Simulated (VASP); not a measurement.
# The defect V_F in a supercell of BaLiF3 (Pm-3m), part 2 of 10

Wanted: what the defect V_F costs in BaLiF3 (Pm-3m) and how the lattice relaxes round it. The start is a computed cell from the Materials Project.

VASP 6.6.1, plane waves and PAW; the level of theory is named at each step.

So far. Step 2 (The host at zero pressure): The run ended after 2 ionic steps, 0.001 eV below its first step, once forces and stress met EDIFFG = -0.02. The relaxed cell has a = 3.979 Å (conventional setting).

### Step 3. Screening in the host

Level of this step: PBEsol; plane waves and PAW (Ba_sv, Li, F) (VASP).

Charged cells interact with their images through the host's screening, so the correction needs its dielectric constant.

INCAR reads:

```
SYSTEM = BaLiF3
PREC = Accurate
ENCUT = 400
EDIFF = 1E-08
NELM = 120
ISMEAR = 0
SIGMA = 0.05
LREAL = .FALSE.
ALGO = Normal
GGA = PS
NBANDS = 22
LWAVE = .FALSE.
LCHARG = .FALSE.
LEPSILON = .TRUE.
IBRION = 8
NSW = 1
```

POSCAR reads:

```
BaLiF3
1.0
    3.9790302726      0.0000000000      0.0000000000
    0.0000000000      3.9790302726      0.0000000000
    0.0000000000      0.0000000000      3.9790302726
Ba Li F
1 1 3
Direct
    0.0000000000      0.0000000000      0.0000000000
    0.5000000000      0.5000000000      0.5000000000
    0.0000000000      0.5000000000      0.5000000000
    0.5000000000      0.5000000000      0.0000000000
    0.5000000000      0.0000000000      0.5000000000
```

KPOINTS reads:

```
Automatic mesh
0
Gamma
4 4 4
0 0 0
```

The projector-augmented-wave data sets are Ba_sv, Li and F (PBE family, release 64).

On the command line:

```
$ export OMP_NUM_THREADS=5
$ mpirun -np 1 vasp_std
```

The program printed:

```text
[banner, memory and clock lines left out]
running    1 mpi-ranks, on    1 nodes
 distrk:  each k-point on    1 cores,    1 groups
 distr:  one band on    1 cores,    1 groups
 Offloading initialized ...    1 GPUs detected
 POSCAR found type information on POSCAR BaLiF
 POSCAR found :  3 types and       5 ions
 [... a notice as in an earlier step ...]

 LDA part: xc-table for (Slater+PW92), standard interpolation
 POSCAR, INCAR and KPOINTS ok, starting setup
 FFT: planning ... GRIDC
 FFT: planning ... GRID_SOFT
 FFT: planning ... GRID
 WAVECAR not read
 entering main loop
       N       E                     dE             d eps       ncg     rms          rms(c)
DAV:   1     0.159360167685E+03    0.15936E+03   -0.15286E+04   440   0.113E+03
DAV:   2    -0.215763942398E+02   -0.18094E+03   -0.17349E+03   622   0.271E+02
DAV:   3    -0.291212314262E+02   -0.75448E+01   -0.75098E+01   542   0.555E+01
DAV:   4    -0.292357505325E+02   -0.11452E+00   -0.11450E+00   522   0.702E+00
DAV:   5    -0.292393118224E+02   -0.35613E-02   -0.35612E-02   592   0.875E-01    0.799E+00
DAV:   6    -0.276145834481E+02    0.16247E+01   -0.54203E+00   482   0.189E+01    0.421E+00
DAV:   7    -0.275611932246E+02    0.53390E-01   -0.30896E-01   558   0.348E+00    0.220E+00
DAV:   8    -0.275330019134E+02    0.28191E-01   -0.79910E-02   518   0.252E+00    0.301E-01
DAV:   9    -0.275332122777E+02   -0.21036E-03   -0.13723E-02   570   0.828E-01    0.130E-01
DAV:  10    -0.275333357858E+02   -0.12351E-03   -0.18896E-03   506   0.328E-01    0.302E-02
DAV:  11    -0.275333237334E+02    0.12052E-04   -0.62075E-05   534   0.604E-02    0.162E-02
DAV:  12    -0.275333249292E+02   -0.11958E-05   -0.10484E-05   510   0.226E-02    0.269E-03
DAV:  13    -0.275333251361E+02   -0.20689E-06   -0.47316E-07   548   0.415E-03    0.261E-03
DAV:  14    -0.275333251826E+02   -0.46515E-07   -0.13909E-07   524   0.286E-03    0.348E-04
DAV:  15    -0.275333252050E+02   -0.22315E-07   -0.24398E-08   448   0.114E-03    0.382E-04
DAV:  16    -0.275333252063E+02   -0.13971E-08   -0.14858E-09   286   0.262E-04
   1 F= -.27533325E+02 E0= -.27533325E+02  d E =-.125893E-10
 Linear response reoptimize wavefunctions to high precision
DAV:   1    -0.275333252037E+02    0.26957E-08   -0.60668E-10   292   0.186E-04
DAV:   2    -0.275333252037E+02   -0.45475E-11   -0.45591E-11   286   0.399E-05
 Linear response G [H, r] |phi>, progress :
  Direction:   1
       N       E                     dE             d eps       ncg     rms
RMM:   1    -0.111775542177E+03   -0.11178E+03    0.36468E+02   890   0.100E+02
RMM:   2    -0.112767339910E+03   -0.99180E+00   -0.85281E+00   728   0.147E+01
RMM:   3    -0.112987236241E+03   -0.21990E+00   -0.75913E-01   811   0.278E+00
RMM:   4    -0.113018413657E+03   -0.31177E-01   -0.66423E-02   821   0.671E-01
RMM:   5    -0.113021332799E+03   -0.29191E-02   -0.66430E-03   833   0.201E-01
RMM:   6    -0.113021613288E+03   -0.28049E-03   -0.22585E-03   804   0.631E-02
RMM:   7    -0.113021642920E+03   -0.29632E-04    0.75005E-02   755   0.238E-02
RMM:   8    -0.113021647190E+03   -0.42696E-05   -0.68701E-03   718   0.103E-02
RMM:   9    -0.113021647971E+03   -0.78090E-06    0.77468E-03   731   0.639E-03
RMM:  10    -0.113021647965E+03    0.55540E-08    0.41670E-03   681   0.519E-03
RMM:  11    -0.113021647977E+03   -0.11380E-07    0.58143E-03   663   0.484E-03
RMM:  12    -0.113021648367E+03   -0.39007E-06    0.30441E-03   591   0.474E-03
RMM:  13    -0.113021647726E+03    0.64102E-06    0.65393E-03   494   0.470E-03
RMM:  14    -0.113021648226E+03   -0.49994E-06    0.32681E-03   444   0.469E-03
 Linear response G [H, r] |phi>, progress :
  Direction:   2
       N       E                     dE             d eps       ncg     rms
RMM:   1    -0.113870882461E+03   -0.11387E+03    0.36410E+02   893   0.102E+02
RMM:   2    -0.116400352323E+03   -0.25295E+01   -0.91660E+00   724   0.150E+01
RMM:   3    -0.116682165595E+03   -0.28181E+00   -0.92600E-01   818   0.314E+00
RMM:   4    -0.116720505753E+03   -0.38340E-01   -0.84214E-02   844   0.809E-01
RMM:   5    -0.116724530069E+03   -0.40243E-02   -0.96304E-03   872   0.248E-01
RMM:   6    -0.116724938632E+03   -0.40856E-03   -0.75765E-04   843   0.802E-02
RMM:   7    -0.116724985562E+03   -0.46930E-04   -0.78153E-04   805   0.311E-02
RMM:   8    -0.116724990458E+03   -0.48955E-05   -0.20300E-03   768   0.141E-02
RMM:   9    -0.116724991290E+03   -0.83237E-06    0.19906E-03   788   0.923E-03
RMM:  10    -0.116724991554E+03   -0.26413E-06    0.70793E-05   746   0.760E-03
RMM:  11    -0.116724991565E+03   -0.11000E-07   -0.14271E-04   744   0.707E-03
RMM:  12    -0.116724991680E+03   -0.11439E-06    0.15071E-04   644   0.690E-03
RMM:  13    -0.116724991675E+03    0.47248E-08   -0.14319E-04   564   0.686E-03
RMM:  14    -0.116724991751E+03   -0.75869E-07    0.93064E-05   476   0.684E-03
 Linear response G [H, r] |phi>, progress :
  Direction:   3
       N       E                     dE             d eps       ncg     rms
RMM:   1    -0.112263701987E+03   -0.11226E+03    0.39555E+02   866   0.101E+02
RMM:   2    -0.113150405810E+03   -0.88670E+00   -0.82233E+00   694   0.137E+01
RMM:   3    -0.113399377352E+03   -0.24897E+00   -0.89383E-01   765   0.271E+00
RMM:   4    -0.113427822595E+03   -0.28445E-01   -0.81323E-02   796   0.680E-01
RMM:   5    -0.113431104877E+03   -0.32823E-02   -0.69394E-03   804   0.197E-01
RMM:   6    -0.113431380138E+03   -0.27526E-03   -0.17972E-03   742   0.615E-02
RMM:   7    -0.113431412142E+03   -0.32004E-04    0.46777E-02   675   0.238E-02
RMM:   8    -0.113431415503E+03   -0.33607E-05    0.29393E-03   644   0.123E-02
RMM:   9    -0.113431415978E+03   -0.47546E-06   -0.34311E-04   643   0.855E-03
RMM:  10    -0.113431416122E+03   -0.14401E-06    0.12206E-03   631   0.738E-03
RMM:  11    -0.113431416100E+03    0.22165E-07   -0.25191E-04   605   0.699E-03
RMM:  12    -0.113431416075E+03    0.25465E-07    0.63900E-04   545   0.689E-03
RMM:  13    -0.113431416074E+03    0.66559E-09    0.17630E-04   475   0.685E-03
 Linear response to external field (no local field effect), progress :
  Direction:   1
       N       E                     dE             d eps       ncg     rms          rms(c)
RMM:   1    -0.284948957122E+00   -0.28495E+00   -0.66721E-01   866   0.269E+00
RMM:   2    -0.288265040054E+00   -0.33161E-02   -0.25332E-02   801   0.499E-01
RMM:   3    -0.289315325628E+00   -0.10503E-02   -0.17430E-03   833   0.115E-01
RMM:   4    -0.289418280617E+00   -0.10295E-03   -0.13168E-04   830   0.295E-02
RMM:   5    -0.289425118080E+00   -0.68375E-05   -0.13861E-05   710   0.870E-03
RMM:   6    -0.289425848585E+00   -0.73050E-06   -0.89497E-07   624   0.267E-03
[...]
RMM:   8    -0.306863058469E+00    0.64930E-05    0.21765E-07  1475   0.253E-03    0.569E-04
RMM:   9    -0.306875619115E+00   -0.12561E-04   -0.13217E-07  1440   0.106E-03    0.124E-04
RMM:  10    -0.306874874941E+00    0.74417E-06   -0.72009E-07  1329   0.460E-04    0.377E-05
RMM:  11    -0.306875551157E+00   -0.67622E-06   -0.78483E-08   994   0.315E-04    0.100E-05
RMM:  12    -0.306875633731E+00   -0.82574E-07   -0.25485E-07   639   0.282E-04    0.307E-06
 change of polarisation eV/A/(eV/A) component  2 :    -0.050     0.569    -0.044
 dielectric tensor                  component  2 :    -0.143     2.635    -0.125
 Linear response to external field, progress :
  Direction:   3
       N       E                     dE             d eps       ncg     rms          rms(c)
RMM:   1    -0.300058431935E+00   -0.30006E+00   -0.71781E-01  1536   0.275E+00
RMM:   2    -0.304227113426E+00   -0.41687E-02   -0.29571E-02  1417   0.526E-01    0.882E-01
RMM:   3    -0.291453203790E+00    0.12774E-01   -0.13945E-02  1241   0.615E-01    0.486E-01
RMM:   4    -0.299935049244E+00   -0.84818E-02   -0.85963E-03  1218   0.541E-01    0.152E-01
RMM:   5    -0.306349770612E+00   -0.64147E-02   -0.65262E-04  1293   0.177E-01    0.146E-02
RMM:   6    -0.306634070380E+00   -0.28430E-03   -0.65816E-05  1402   0.287E-02    0.654E-03
RMM:   7    -0.306869296753E+00   -0.23523E-03   -0.57400E-06  1369   0.110E-02    0.122E-03
RMM:   8    -0.306863320215E+00    0.59765E-05   -0.54316E-07  1473   0.256E-03    0.562E-04
RMM:   9    -0.306875628249E+00   -0.12308E-04    0.13738E-06  1441   0.107E-03    0.120E-04
RMM:  10    -0.306874870325E+00    0.75792E-06    0.30795E-07  1325   0.464E-04    0.365E-05
RMM:  11    -0.306875493494E+00   -0.62317E-06   -0.31510E-07   961   0.316E-04    0.107E-05
RMM:  12    -0.306875616065E+00   -0.12257E-06   -0.15669E-07   610   0.281E-04    0.302E-06
 change of polarisation eV/A/(eV/A) component  3 :    -0.022    -0.071     0.569
 dielectric tensor                  component  3 :    -0.065    -0.203     2.635
 Linear response DOF=            4
 Linear response progress:
  Degree of freedom:   1/  4
       N       E                     dE             d eps       ncg     rms          rms(c)
RMM:   1    -0.192254825103E+00   -0.19225E+00    0.11867E-01  1552   0.174E+00
RMM:   2    -0.199888169160E+00   -0.76333E-02   -0.21823E-02  1292   0.383E-01    0.839E-02
RMM:   3    -0.200427068393E+00   -0.53890E-03   -0.11565E-03  1379   0.112E-01    0.566E-02
RMM:   4    -0.200813065666E+00   -0.38600E-03   -0.12096E-04  1295   0.652E-02    0.791E-03
RMM:   5    -0.200866029117E+00   -0.52963E-04   -0.77905E-06  1435   0.101E-02    0.463E-03
RMM:   6    -0.200922435264E+00   -0.56406E-04   -0.61067E-07  1401   0.404E-03    0.812E-04
RMM:   7    -0.200926750568E+00   -0.43153E-05   -0.36480E-08  1423   0.125E-03    0.174E-04
RMM:   8    -0.200924534097E+00    0.22165E-05   -0.32289E-07  1456   0.434E-04    0.430E-05
RMM:   9    -0.200924852296E+00   -0.31820E-06    0.64338E-08  1509   0.196E-04    0.123E-05
RMM:  10    -0.200924970729E+00   -0.11843E-06   -0.40163E-08  1562   0.138E-04    0.431E-06
RMM:  11    -0.200924934047E+00    0.36681E-07   -0.65063E-08  1480   0.117E-04    0.239E-06
RMM:  12    -0.200924937724E+00   -0.36765E-08   -0.32716E-07  1341   0.111E-04    0.137E-06
RMM:  13    -0.200924942478E+00   -0.47536E-08   -0.98657E-08  1022   0.109E-04    0.865E-07
 first order change of Fermi-energy   0.18890E-01
 force on displaced ion       1 direction 1 :  -3.060  -0.000   0.000
 Born effective charge ion    1 direction 1 :   2.732   0.000   0.000
 Linear response progress:
  Degree of freedom:   2/  4
       N       E                     dE             d eps       ncg     rms          rms(c)
RMM:   1    -0.149660017553E-02   -0.14966E-02    0.42297E-03  1397   0.401E-01
RMM:   2    -0.149814241947E-02   -0.15422E-05   -0.10025E-04  1311   0.567E-02    0.340E-02
RMM:   3    -0.145386010598E-02    0.44282E-04   -0.55121E-05  1166   0.354E-02    0.185E-02
RMM:   4    -0.145531794675E-02   -0.14578E-05   -0.70422E-05  1224   0.388E-02    0.316E-03
RMM:   5    -0.145681966167E-02   -0.15017E-05   -0.11124E-06  1257   0.577E-03    0.822E-04
RMM:   6    -0.145731858008E-02   -0.49892E-06   -0.72158E-08  1377   0.103E-03    0.317E-04
RMM:   7    -0.145727034426E-02    0.48236E-07   -0.63769E-09  1393   0.402E-04    0.635E-05
RMM:   8    -0.145728708902E-02   -0.16745E-07   -0.13801E-09  1398   0.124E-04    0.129E-05
RMM:   9    -0.145726697804E-02    0.20111E-07   -0.62298E-09  1451   0.447E-05    0.337E-06
RMM:  10    -0.145726915118E-02   -0.21731E-08   -0.43015E-09  1396   0.231E-05    0.810E-07
 first order change of Fermi-energy   0.92565E-03
 force on displaced ion       2 direction 1 :  -3.441   0.000  -0.000
 Born effective charge ion    2 direction 1 :   1.053   0.000   0.000
 Linear response progress:
  Degree of freedom:   3/  4
       N       E                     dE             d eps       ncg     rms          rms(c)
RMM:   1    -0.532672450343E+00   -0.53267E+00    0.67021E-01  1302   0.365E+00
RMM:   2    -0.533147665746E+00   -0.47522E-03   -0.84517E-03  1224   0.372E-01    0.977E-02
RMM:   3    -0.534453387928E+00   -0.13057E-02   -0.48274E-04  1140   0.101E-01    0.567E-02
RMM:   4    -0.536383684686E+00   -0.19303E-02   -0.31425E-04  1113   0.938E-02    0.914E-03
RMM:   5    -0.536359538111E+00    0.24147E-04   -0.17403E-05  1319   0.184E-02    0.240E-03
RMM:   6    -0.536320229127E+00    0.39309E-04   -0.16536E-06  1315   0.482E-03    0.636E-04
RMM:   7    -0.536336403379E+00   -0.16174E-04   -0.38724E-07  1322   0.167E-03    0.271E-04
RMM:   8    -0.536329103801E+00    0.72996E-05    0.77004E-08  1378   0.720E-04    0.823E-05
RMM:   9    -0.536329520029E+00   -0.41623E-06    0.16765E-07  1473   0.396E-04    0.197E-05
RMM:  10    -0.536329750765E+00   -0.23074E-06    0.23095E-08  1568   0.280E-04    0.880E-06
RMM:  11    -0.536329793371E+00   -0.42606E-07    0.19186E-08  1517   0.255E-04    0.156E-06
RMM:  12    -0.536329794003E+00   -0.63154E-09   -0.31603E-07  1418   0.243E-04    0.656E-07
RMM:  13    -0.536329787108E+00    0.68949E-08   -0.20328E-07  1112   0.240E-04    0.363E-07
RMM:  14    -0.536329789535E+00   -0.24266E-08   -0.34399E-07   844   0.240E-04    0.254E-07
RMM:  15    -0.536329786121E+00    0.34134E-08   -0.22833E-07   869   0.240E-04    0.140E-07
RMM:  16    -0.536329786516E+00   -0.39514E-09   -0.35356E-07   645   0.240E-04    0.964E-08
 first order change of Fermi-energy   0.15693E-04
 force on displaced ion       3 direction 1 :  -5.601   0.000  -0.000
 Born effective charge ion    3 direction 1 :  -1.020   0.000   0.000
 Linear response progress:
  Degree of freedom:   4/  4
       N       E                     dE             d eps       ncg     rms          rms(c)
RMM:   1    -0.531126316836E+00   -0.53113E+00    0.63717E-01  2041   0.371E+00
RMM:   2    -0.532457531010E+00   -0.13312E-02   -0.47315E-03  1860   0.351E-01    0.898E-02
RMM:   3    -0.533802993208E+00   -0.13455E-02   -0.49059E-04  1771   0.106E-01    0.517E-02
RMM:   4    -0.535585638529E+00   -0.17826E-02   -0.26661E-04  1695   0.899E-02    0.988E-03
RMM:   5    -0.535643932707E+00   -0.58294E-04   -0.23710E-05  2079   0.206E-02    0.261E-03
RMM:   6    -0.535603514710E+00    0.40418E-04   -0.23472E-06  2093   0.498E-03    0.988E-04
RMM:   7    -0.535601161255E+00    0.23535E-05   -0.64086E-07  2116   0.196E-03    0.198E-04
RMM:   8    -0.535597607187E+00    0.35541E-05   -0.25638E-07  2236   0.605E-04    0.112E-04
RMM:   9    -0.535599611997E+00   -0.20048E-05   -0.22971E-07  2158   0.367E-04    0.173E-05
RMM:  10    -0.535599593314E+00    0.18683E-07   -0.11288E-07  2404   0.238E-04    0.727E-06
RMM:  11    -0.535599543707E+00    0.49607E-07    0.92450E-09  2323   0.211E-04    0.128E-06
RMM:  12    -0.535599537975E+00    0.57327E-08   -0.12216E-08  2263   0.199E-04    0.746E-07
 first order change of Fermi-energy   0.17485E-01
 force on displaced ion       3 direction 2 :   0.000  -2.878   0.000
 Born effective charge ion    3 direction 2 :   0.000  -1.365   0.000
 Born effective charges drift removed
 Linear response finished
```

The job ended after 2.8 min (1 × NVIDIA H100 80GB HBM3, 81559 MiB with 1 MPI rank of AMD EPYC 7R13 (Zen 3), card shared with another run, shared host; peak memory 1.7 GiB).

(Part 2 of 10 ends here.)

[Lines on the potential files, build, host, timing and source positions are cut from VASP's logs without a mark.]

[Logs are printed without paths, hosts, clocks, repeated set-up lines and the standing remarks that a program may print on its own settings, such as how far it seeks lower states.]

[Hosts, paths, dates, database ids (printed as entryN), source tags and the programs' standing remarks are cut or masked in the printed files.]

[In band tables of VASP the shares of atoms and orbitals are scaled to a sum of 1 inside the atoms' spheres.]

[Runs that stopped without an error message from VASP are left out.]
